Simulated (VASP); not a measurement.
# MnIr (P4/mmm) in VASP: further runs, part 2 of 2

VASP 6.6.1.

### Step 3. Single point, PBEsol+D3(BJ), collinear spin, ferromagnetic start

INCAR

```
SYSTEM = MnIr
PREC = Accurate
ENCUT = 520
EDIFF = 1E-6
ISMEAR = -1
SIGMA = 0.3
LREAL = .False.
LASPH = .True.
NELM = 150
ALGO = Normal
ISIF = 2
LWAVE = .False.
LCHARG = .True.
ISPIN = 2
MAGMOM = 2.98 0.12
LORBIT = 11
NUPDOWN = 2.9
LMAXMIX = 4
GGA = PS
IVDW = 12
LELF = .True.
LVHAR = .True.
NBANDS = 22
```

KPOINTS

```
regular mesh
0
Gamma
  10 10 8
  0 0 0
```

POSCAR

```
MnIr
1.0
    2.7258966400      0.0000000000      0.0000000000
    0.0000000000      2.7258966400      0.0000000000
    0.0000000000      0.0000000000      3.6430000000
Mn Ir
1 1
Direct
    0.5000000000      0.5000000000      0.5000000000
    0.0000000000      0.0000000000      0.0000000000
```

Potentials or basis: VASP PAW PBE potentials, release 64 (Mn_pv, Ir).

On the command line:

```sh
cat potpaw_PBE.64/Mn_pv/POTCAR potpaw_PBE.64/Ir/POTCAR > POTCAR
mpirun -np 1 vasp_std > vasp.out
```

It took 2 min on 1 thread of Intel Xeon 8259CL, shared host; peak memory 0.23 GiB.

The run converged. Its results:

```
Free energy                                           : -20.9641 eV
Pressure                                              : -11.5 GPa
Net moment                                            : 2.90 μB per cell
Site moments                                          : Mn +2.73; Ir +0.07 μB
Valence electrons inside the program's atomic spheres : Mn 11.69; Ir 8.38
Dispersion energy per atom                            : -0.488 eV
```

Stress tensor (GPa, compression positive):
```
-10.04   0.00   0.00
  0.00 -10.04   0.00
  0.00   0.00 -14.41
```

Caveat: the cell stands under tension; the PAW data sets were made with another functional, which shifts forces and pressure a little; the total moment is fixed, so each spin has its own Fermi level.

### Step 4. Single point, PBEsol+D3(BJ), collinear spin, ferromagnetic start

INCAR

```
ALGO = Normal
EDIFF = 1E-6
ENCUT = 520
GGA = PS
ISIF = 2
ISMEAR = -1
ISPIN = 2
IVDW = 12
LASPH = T
LCHARG = F
LMAXMIX = 4
LORBIT = 11
LREAL = F
LWAVE = F
MAGMOM = 3.55 0.44
NBANDS = 22
NELM = 150
NUPDOWN = 3.8
PREC = Accurate
SIGMA = 0.3
```

KPOINTS

```
k-points
0
Gamma
  10 10 8
```

POSCAR is that of step 3.

Potentials or basis: VASP PAW PBE potentials, release 64 (Mn_pv, Ir).

On the command line:

```sh
cat potpaw_PBE.64/Mn_pv/POTCAR potpaw_PBE.64/Ir/POTCAR > POTCAR
mpirun -np 1 vasp_std > vasp.out
```

OUTCAR:

```text
EDIFF = 1E-6
   ENCUT = 520
   GGA = PS
   ISIF = 2
   ISMEAR = -1
   ISPIN = 2
   IVDW = 12
   LASPH = T
   LORBIT = 11
   LREAL = F
   NELM = 150
   NUPDOWN = 3.8
   PREC = Accurate
 IVDW          = 12

 ion  position               nearest neighbor table
   1  0.500  0.500  0.500-   2 2.65   2 2.65   2 2.65   2 2.65   2 2.65   2 2.65   2 2.65   2 2.65

   2  0.000  0.000  0.000-   1 2.65   1 2.65   1 2.65   1 2.65   1 2.65   1 2.65   1 2.65   1 2.65

  LATTYP: Found a simple tetragonal cell.
[... 1423 lines left out ...]
  external pressure =      -26.49 kB  Pullay stress =        0.00 kB

 VOLUME and BASIS-vectors are now :
 -----------------------------------------------------------------------------
  energy-cutoff  :      520.00
  volume of cell :       27.07
      direct lattice vectors                 reciprocal lattice vectors
     2.725896640  0.000000000  0.000000000     0.366851767  0.000000000  0.000000000
     0.000000000  2.725896640  0.000000000     0.000000000  0.366851767  0.000000000
     0.000000000  0.000000000  3.643000000     0.000000000  0.000000000  0.274499039

 POSITION                                       TOTAL-FORCE (eV/Angst)
 -----------------------------------------------------------------------------------
      1.36295      1.36295      1.82150         0.000000      0.000000      0.000000
      0.00000      0.00000      0.00000         0.000000      0.000000      0.000000
 -----------------------------------------------------------------------------------
    total drift:                               -0.000000      0.000000      0.000000

  FREE ENERGIE OF THE ION-ELECTRON SYSTEM (eV)
  ---------------------------------------------------
  free  energy   TOTEN  =       -20.7280950884 eV

  energy  without entropy=      -20.0944194866  energy(sigma->0) =      -20.41125729

 total charge

# of ion       s       p       d       tot
------------------------------------------
    1        0.349   6.330   5.001  11.679
    2        0.714   0.665   7.032   8.411
--------------------------------------------------
tot          1.063   6.995  12.032  20.090

 magnetization (x)

# of ion       s       p       d       tot
------------------------------------------
    1        0.017   0.039   3.189   3.244
    2       -0.023   0.013   0.406   0.396
--------------------------------------------------
tot         -0.005   0.051   3.594   3.640
```

OSZICAR:

```text
N       E                     dE             d eps       ncg     rms          rms(c)
DAV:   1     0.203065424706E+03    0.20307E+03   -0.11433E+04  9352   0.116E+03
DAV:   2    -0.141413694788E+02   -0.21721E+03   -0.20338E+03  9372   0.342E+02
DAV:   3    -0.214886274428E+02   -0.73473E+01   -0.72764E+01 10554   0.726E+01
DAV:   4    -0.215655822607E+02   -0.76955E-01   -0.76934E-01 10632   0.690E+00
DAV:   5    -0.215672281283E+02   -0.16459E-02   -0.16458E-02 11082   0.107E+00    0.196E+01
DAV:   6    -0.228546562091E+02   -0.12874E+01   -0.27252E+01 10202   0.469E+01    0.224E+01
DAV:   7    -0.199229205421E+02    0.29317E+01   -0.15533E+01 10456   0.414E+01    0.710E+00
DAV:   8    -0.197371910427E+02    0.18573E+00   -0.96622E-01 10060   0.833E+00    0.243E+00
DAV:   9    -0.197541315307E+02   -0.16940E-01   -0.57248E-02 10508   0.200E+00    0.143E+00
DAV:  10    -0.197518379258E+02    0.22936E-02   -0.87140E-03 10662   0.767E-01    0.471E-01
DAV:  11    -0.197519178529E+02   -0.79927E-04   -0.77828E-04 10752   0.209E-01    0.189E-01
DAV:  12    -0.197519258324E+02   -0.79795E-05   -0.21248E-04 11352   0.157E-01    0.627E-02
DAV:  13    -0.197519270431E+02   -0.12107E-05   -0.44369E-05 11874   0.568E-02    0.213E-02
DAV:  14    -0.197519280229E+02   -0.97987E-06   -0.55165E-06 10270   0.268E-02
   1 F= -.20728095E+02 E0= -.20411257E+02  d E =-.633676E+00  mag=     3.8000
```

It took 1.9 min on 1 thread of Intel Xeon 8259CL, shared host; peak memory 0.23 GiB.

What came out:

| Item | Value |
| --- | --- |
| Free energy | -20.7281 eV |
| Pressure | -2.6 GPa |
| Net moment | 3.80 μB per cell |
| Site moments | Mn +3.24; Ir +0.40 μB |
| Valence electrons inside the program's atomic spheres | Mn 11.68; Ir 8.41 |
| Dispersion energy per atom | -0.488 eV |

Stress tensor (GPa, compression positive):
```
 0.31  0.00  0.00
 0.00  0.31  0.00
 0.00  0.00 -8.56
```

Caveat: the PAW data sets were made with another functional, which shifts forces and pressure a little; the total moment is fixed, so each spin has its own Fermi level.

### Step 5. Single point, PBEsol+D3(BJ), collinear spin, ferromagnetic start

INCAR

```
  PREC = Accurate
  ENCUT = 520
  EDIFF = 1E-7
  ISMEAR = -1
  SIGMA = 0.3
  LREAL = F
  LASPH = T
  NELM = 150
  ALGO = Normal
  ISIF = 2
  LWAVE = F
  LCHARG = F
  ISPIN = 2
  MAGMOM = 4.02 0.93
  LORBIT = 11
  NUPDOWN = 4.8
  LMAXMIX = 4
  GGA = PS
  IVDW = 12
  NBANDS = 22
```

KPOINTS

```
regular mesh
0
Gamma
  10 10 8
```

POSCAR is that of step 4.

On the command line:

```sh
cat potpaw_PBE.64/Mn_pv/POTCAR potpaw_PBE.64/Ir/POTCAR > POTCAR
mpirun -np 1 vasp_std > vasp.out
```

Wall time 2.7 min (1 thread of Intel Xeon 8259CL, shared host); peak memory 0.23 GiB.

Results (log left out):

- Free energy: -20.1693 eV
- Pressure: 8.9 GPa
- Net moment: 4.80 μB per cell
- Site moments: Mn +3.67; Ir +0.90 μB
- Valence electrons inside the program's atomic spheres: Mn 11.68; Ir 8.44
- Dispersion energy per atom: -0.488 eV

Stress tensor (GPa, compression positive):
```
11.50  0.00  0.00
 0.00 11.50  0.00
 0.00  0.00  3.58
```

Caveat: the cell stands under pressure; the PAW data sets were made with another functional, which shifts forces and pressure a little; the total moment is fixed, so each spin has its own Fermi level.

### Step 6. Summary

```csv
fixed moment (μB),pressure (GPa),moment (μB)
1.9,-20.3,1.90
2.9,-11.5,2.90
3.8,-2.6,3.80
4.8,8.9,4.80
```

Alike in all rows: task single point; level PBEsol+D3(BJ); potentials or basis VASP PAW PBE potentials, release 64 (Mn_pv, Ir); spin collinear, ferromagnetic start; cell as given; k mesh 10 × 10 × 8; cutoff (eV) 520; smearing fermi-dirac 0.3 eV.

Caveats: the PAW data sets were made with another functional, which shifts forces and pressure a little; the total moment is fixed, so each spin has its own Fermi level; the cell stands under tension (at least some runs); the cell stands under pressure (at least some runs).

Total energies depend on the potentials used, so only differences within one code and one set of settings carry meaning.
